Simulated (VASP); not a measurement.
# ScCd (Pm-3m) in VASP: single point with PBEsol

Aim: the single point of ScCd with PBEsol.

Program: VASP 6.6.1. These are calculated values, not measurements. Logs are shortened: lines on timing, memory, paths and dates and some standing lists are left out, and cuts for length are marked.

**1. The cell of the first run**

Symmetry: Pm-3m, No. 221, cubic system. The conventional cell has a = 3.526 Å, b = 3.526 Å, c = 3.526 Å, α = 90.00°, β = 90.00°, γ = 90.00°. Sc (site symmetry m-3m) has 8 Cd at 3.05 Å and 6 Sc at 3.53 Å within 4.0 Å. Cd (site symmetry m-3m) has 8 Sc at 3.05 Å and 6 Cd at 3.53 Å within 4.0 Å.

**2. Single point, PBEsol, collinear spin, zero start**

File INCAR:

```
SYSTEM = ScCd
PREC = Accurate
ENCUT = 520
EDIFF = 1E-6
ISMEAR = -1
SIGMA = 0.08
LREAL = .False.
LASPH = .True.
NELM = 150
ALGO = Normal
ISIF = 2
LWAVE = .False.
LCHARG = .True.
ISPIN = 2
MAGMOM = 0 0
LORBIT = 11
NUPDOWN = 0.0
LMAXMIX = 4
GGA = PS
LELF = .True.
LVHAR = .True.
NBANDS = 22
```

File KPOINTS:

```
Automatic mesh
0
Gamma
  11 11 11
  0 0 0
```

File POSCAR:

```
ScCd
1.0
    3.5262555900      0.0000000000      0.0000000000
    0.0000000000      3.5262555900      0.0000000000
    0.0000000000      0.0000000000      3.5262555900
Sc Cd
1 1
Direct
    0.5000000000      0.5000000000      0.5000000000
    0.0000000000      0.0000000000      0.0000000000
```

Potentials or basis: VASP PAW PBE potentials, release 64 (Sc_sv, Cd).

Run with:

```sh
$ cat potpaw_PBE.64/Sc_sv/POTCAR potpaw_PBE.64/Cd/POTCAR > POTCAR
$ mpirun -np 1 vasp_std > vasp.out
```

OUTCAR:

```text
SYSTEM = ScCd
   PREC = Accurate
   ENCUT = 520
   EDIFF = 1E-6
   ISMEAR = -1
   LREAL = .False.
   LASPH = .True.
   NELM = 150
   ISIF = 2
   ISPIN = 2
   LORBIT = 11
   NUPDOWN = 0.0
   GGA = PS

 ion  position               nearest neighbor table
   1  0.500  0.500  0.500-   2 3.05   2 3.05   2 3.05   2 3.05   2 3.05   2 3.05   2 3.05   2 3.05

   2  0.000  0.000  0.000-   1 3.05   1 3.05   1 3.05   1 3.05   1 3.05   1 3.05   1 3.05   1 3.05

  LATTYP: Found a simple cubic cell.
 ALAT       =     3.5262555900

  Lattice vectors:

 A1 = (   3.5262555900,   0.0000000000,   0.0000000000)
 A2 = (   0.0000000000,   3.5262555900,   0.0000000000)
 A3 = (   0.0000000000,   0.0000000000,   3.5262555900)

Analysis of symmetry for initial positions (statically):
=====================================================================
 Subroutine PRICEL returns:
 Original cell was already a primitive cell.

 Routine SETGRP: Setting up the symmetry group for a
 simple cubic supercell.

 Subroutine GETGRP returns: Found 48 space group operations
 (whereof 48 operations were pure point group operations)
 out of a pool of 48 trial point group operations.

The static configuration has the point symmetry O_h .

Analysis of symmetry for dynamics (positions and initial velocities):
=====================================================================
 Subroutine PRICEL returns:
 Original cell was already a primitive cell.

 Routine SETGRP: Setting up the symmetry group for a
 simple cubic supercell.

 Subroutine GETGRP returns: Found 48 space group operations
 (whereof 48 operations were pure point group operations)
 out of a pool of 48 trial point group operations.

The dynamic configuration has the point symmetry O_h .

Analysis of structural, dynamic, and magnetic symmetry:
=====================================================================
 Subroutine PRICEL returns:
 Original cell was already a primitive cell.

 Routine SETGRP: Setting up the symmetry group for a
 simple cubic supercell.

 Subroutine GETGRP returns: Found 48 space group operations
 (whereof 48 operations were pure point group operations)
 out of a pool of 48 trial point group operations.

The overall configuration has the point symmetry O_h .

 Subroutine INISYM returns: Found 48 space group operations
 (whereof 48 operations are pure point group operations),
 and found     1 'primitive' translations

----------------------------------------------------------------------------------------

                                     Primitive cell

  volume of cell :      43.8471

  direct lattice vectors                    reciprocal lattice vectors
     3.526255590  0.000000000  0.000000000     0.283586931  0.000000000  0.000000000
     0.000000000  3.526255590  0.000000000     0.000000000  0.283586931  0.000000000
     0.000000000  0.000000000  3.526255590     0.000000000  0.000000000  0.283586931

  length of vectors
     3.526255590  3.526255590  3.526255590     0.283586931  0.283586931  0.283586931

  position of ions in fractional coordinates (direct lattice)
     0.500000000  0.500000000  0.500000000
     0.000000000  0.000000000  0.000000000

  ion indices of the primitive-cell ions
   primitive index   ion index
                 1           1
                 2           2

----------------------------------------------------------------------------------------

 KPOINTS: Automatic mesh

Automatic generation of k-mesh.
 Grid dimensions read from file:
 generate k-points for:   11   11   11

 Generating k-lattice:

  Cartesian coordinates                     Fractional coordinates (reciprocal lattice)
     0.025780630  0.000000000  0.000000000     0.090909091  0.000000000  0.000000000
     0.000000000  0.025780630  0.000000000     0.000000000  0.090909091  0.000000000
     0.000000000  0.000000000  0.025780630     0.000000000  0.000000000  0.090909091

  Length of vectors
     0.025780630  0.025780630  0.025780630

  Shift w.r.t. Gamma in fractional coordinates (k-lattice)
     0.000000000  0.000000000  0.000000000

 Subroutine IBZKPT returns following result:
 ===========================================

 Found     56 irreducible k-points:

 Following reciprocal coordinates:
            Coordinates               Weight
  0.000000  0.000000  0.000000      1.000000
  0.090909  0.000000  0.000000      6.000000
  0.181818  0.000000  0.000000      6.000000
  0.272727  0.000000  0.000000      6.000000
  0.363636  0.000000  0.000000      6.000000
  0.454545  0.000000  0.000000      6.000000
[... 16 lines left out ...]
  0.181818  0.090909  0.090909     24.000000
  0.272727  0.090909  0.090909     24.000000
 [... further k-points ...]
   k-points           NKPTS =     56   k-points in BZ     NKDIM =     56   number of bands    NBANDS=     22
   number of dos      NEDOS =    301   number of ions     NIONS =      2
   total plane-waves  NPLWV =  21952
   dimension x,y,z NGX =    28 NGY =   28 NGZ =   28
   dimension x,y,z NGXF=    56 NGYF=   56 NGZF=   56
   ions per type =               1   1
   NGX,Y,Z   is equivalent  to a cutoff of  13.20, 13.20, 13.20 a.u.
   NGXF,Y,Z  is equivalent  to a cutoff of  26.40, 26.40, 26.40 a.u.
 SYSTEM =  ScCd
   PREC   = accura    normal or accurate (medium, high low for compatibility)
   ISTART =      0    job   : 0-new  1-cont  2-samecut
   ICHARG =      2    charge: 1-file 2-atom 10-const
   ISPIN  =      2    spin polarized calculation?
   LNONCOLLINEAR =      F non collinear calculations
   LSORBIT =      F    spin-orbit coupling
   LASPH  =      T    aspherical Exc in radial PAW
   ENCUT  =  520.0 eV  38.22 Ry    6.18 a.u.   6.56  6.56  6.56*2*pi/ulx,y,z
   NELM   =    150;   NELMIN=  2; NELMDL= -5     # of ELM steps
   EDIFF  = 0.1E-05   stopping-criterion for ELM
   LREAL  =      F    real-space projection
[... 7 lines left out ...]
   TEBEG  =    0.0;   TEEND  =   0.0 temperature during run
   PSTRESS=    0.0 pullay stress
   NELECT =      23.0000    total number of electrons
   NUPDOWN=       0.0000    fix difference up-down
   EMIN   =  10.00;   EMAX   =-10.00  energy-range for DOS
   EFERMI =   0.00;   METHOD = LEGACY
   ISMEAR =    -1;   SIGMA  =   0.08  broadening in eV -4-tet -1-fermi 0-gaus
   EFERMI_NEDOS =   21; number of points for ismear=-14 and -15
   IALGO  =     38    algorithm
   IMIX   =      4    mixing-type and parameters
     AMIX     =   0.40;   BMIX     =  1.00
     AMIX_MAG =   1.60;   BMIX_MAG =  1.00
  volume/ion in A,a.u.               =      21.92       147.95
  Fermi-wavevector in a.u.,A,eV,Ry     =   1.320293  2.494992 23.717317  1.743174
  Thomas-Fermi vector in A             =   2.450130
   LORBIT       =     11    0 simple, 1 ext, 2 COOP (PROOUT), +10 PAW based schemes
   GGA     = PS    functional components
   LHFCALC =     F    Hartree Fock is set to
   AEXX    =    0.0000 exact exchange contribution
   IVDW    =     0    specifies the selected vdW correction
   LEPSILON=     F    determine dielectric tensor
   LRPA    =     F    only Hartree local field effects (RPA)
 spin polarized calculation
  energy-cutoff  :      520.00
  volume of cell :       43.85
 maximum number of plane-waves:      1205
 NGX is ok and might be reduce to    28
   NGX = 13   NGY = 13   NGZ = 13

 number of electron      23.0000006 magnetization       0.0000000

 number of electron      23.0000006 magnetization      -0.0000000

 Free energy of the ion-electron system (eV)
  ---------------------------------------------------
  ext. energy  EPLUGINS =         0.00000000
  ---------------------------------------------------
  free energy    TOTEN  =        -8.48233423 eV

  energy without entropy =       -8.43869556  energy(sigma->0) =       -8.46051489

 E-fermi :   3.4984     XC(G=0): -10.8150

 val. band max:        3.4888144643   @ k =   0.1818   0.1818   0.0000
 cond. band min:       3.5332568930   @ k =   0.1818   0.1818   0.0909
 fundamental gap:      0.0444424287
 Fermi energy:         3.4983900323

 spin component 1

 k-point     1 :       0.0000    0.0000    0.0000
  band No.  band energies     occupation
      1     -46.2768      1.00000
      2     -24.9391      1.00000
      3     -24.9391      1.00000
      4     -24.9391      1.00000
      5      -5.2926      1.00000
      6      -5.2926      1.00000
[... 14 lines left out ...]
     21      14.3471      0.00000
     22      18.7706      0.00000

 k-point     2 :       0.0909    0.0000    0.0000
  band No.  band energies     occupation
      1     -46.2762      1.00000
      2     -24.9477      1.00000
      3     -24.9385      1.00000
      4     -24.9385      1.00000
      5      -5.2854      1.00000
      6      -5.2628      1.00000
[... 542 lines left out ...]
 k-point    24 :       0.2727    0.0909    0.0909
  band No.  band energies     occupation
      1     -46.2711      1.00000
      2     -24.9984      1.00000
      3     -24.9423      1.00000
      4     -24.9418      1.00000
      5      -5.1972      1.00000
      6      -5.0575      1.00000
[... 14 lines left out ...]
     21      15.7797      0.00000
     22      16.2079      0.00000

 [... further k-points ...]

 spin component 2

 k-point     1 :       0.0000    0.0000    0.0000
  band No.  band energies     occupation
      1     -46.2768      1.00000
      2     -24.9391      1.00000
      3     -24.9391      1.00000
      4     -24.9391      1.00000
      5      -5.2926      1.00000
      6      -5.2926      1.00000
[... 14 lines left out ...]
     21      14.3471      0.00000
     22      18.7706      0.00000

 k-point     2 :       0.0909    0.0000    0.0000
  band No.  band energies     occupation
      1     -46.2762      1.00000
      2     -24.9476      1.00000
      3     -24.9385      1.00000
      4     -24.9385      1.00000
      5      -5.2854      1.00000
      6      -5.2628      1.00000
[... 542 lines left out ...]
 k-point    24 :       0.2727    0.0909    0.0909
  band No.  band energies     occupation
      1     -46.2711      1.00000
      2     -24.9984      1.00000
      3     -24.9423      1.00000
      4     -24.9418      1.00000
      5      -5.1972      1.00000
      6      -5.0575      1.00000
[... 14 lines left out ...]
     21      15.7797      0.00000
     22      16.2079      0.00000

 [... further k-points ...]

------------------------ aborting loop because EDIFF is reached ----------------------------------------

  FORCE on cell =-STRESS in cart. coord.  units (eV):
  Direction    XX          YY          ZZ          XY          YZ          ZX
  --------------------------------------------------------------------------------------
  -------------------------------------------------------------------------------------
  Total       -0.6465140     -0.6465140     -0.6465140      0.0000000     -0.0000000      0.0000000
  in kB      -23.6236565    -23.6236565    -23.6236565      0.0000000     -0.0000000      0.0000000
  external PRESSURE =     -23.6236565 kB  Pullay stress =       0.0000000 kB

 VOLUME and BASIS-vectors are now :
 -----------------------------------------------------------------------------
  energy-cutoff  :      520.00
  volume of cell :       43.85
      direct lattice vectors                 reciprocal lattice vectors
     3.526255590  0.000000000  0.000000000     0.283586931  0.000000000  0.000000000
     0.000000000  3.526255590  0.000000000     0.000000000  0.283586931  0.000000000
     0.000000000  0.000000000  3.526255590     0.000000000  0.000000000  0.283586931

 POSITION                                       TOTAL-FORCE (eV/Angst)
 -----------------------------------------------------------------------------------
      1.76313      1.76313      1.76313         0.000000      0.000000      0.000000
      0.00000      0.00000      0.00000         0.000000      0.000000      0.000000
 -----------------------------------------------------------------------------------
    total drift:                                0.000000      0.000000      0.000000

  FREE ENERGIE OF THE ION-ELECTRON SYSTEM (eV)
  ---------------------------------------------------
  free  energy   TOTEN  =        -8.4823342275 eV

  energy  without entropy=       -8.4386955577  energy(sigma->0) =       -8.46051489

 total charge

# of ion       s       p       d       tot
------------------------------------------
    1        2.208   6.120   0.977   9.304
    2        0.581   0.407   9.422  10.410
--------------------------------------------------
tot          2.789   6.527  10.398  19.714

 magnetization (x)

# of ion       s       p       d       tot
------------------------------------------
    1       -0.000   0.000  -0.000  -0.000
    2       -0.000   0.000   0.000   0.000
--------------------------------------------------
tot         -0.000   0.000  -0.000  -0.000
```

Run time: 74 s. Hardware: 1 thread of Intel Xeon Platinum 8259CL at 2.50GHz (Skylake/Cascade Lake), shared host; peak memory 0.23 GiB.

What came out:

| Quantity | Value |
| --- | --- |
| Free energy | -8.4823 eV |
| Pressure | -2.4 GPa |
| Net moment | 0.00 μB per cell |
| Valence electrons inside the program's atomic spheres | Sc 9.30; Cd 10.41 |

Caveat: the PAW data sets were made with another functional, which shifts forces and pressure a little; the total moment is fixed, so each spin has its own Fermi level.
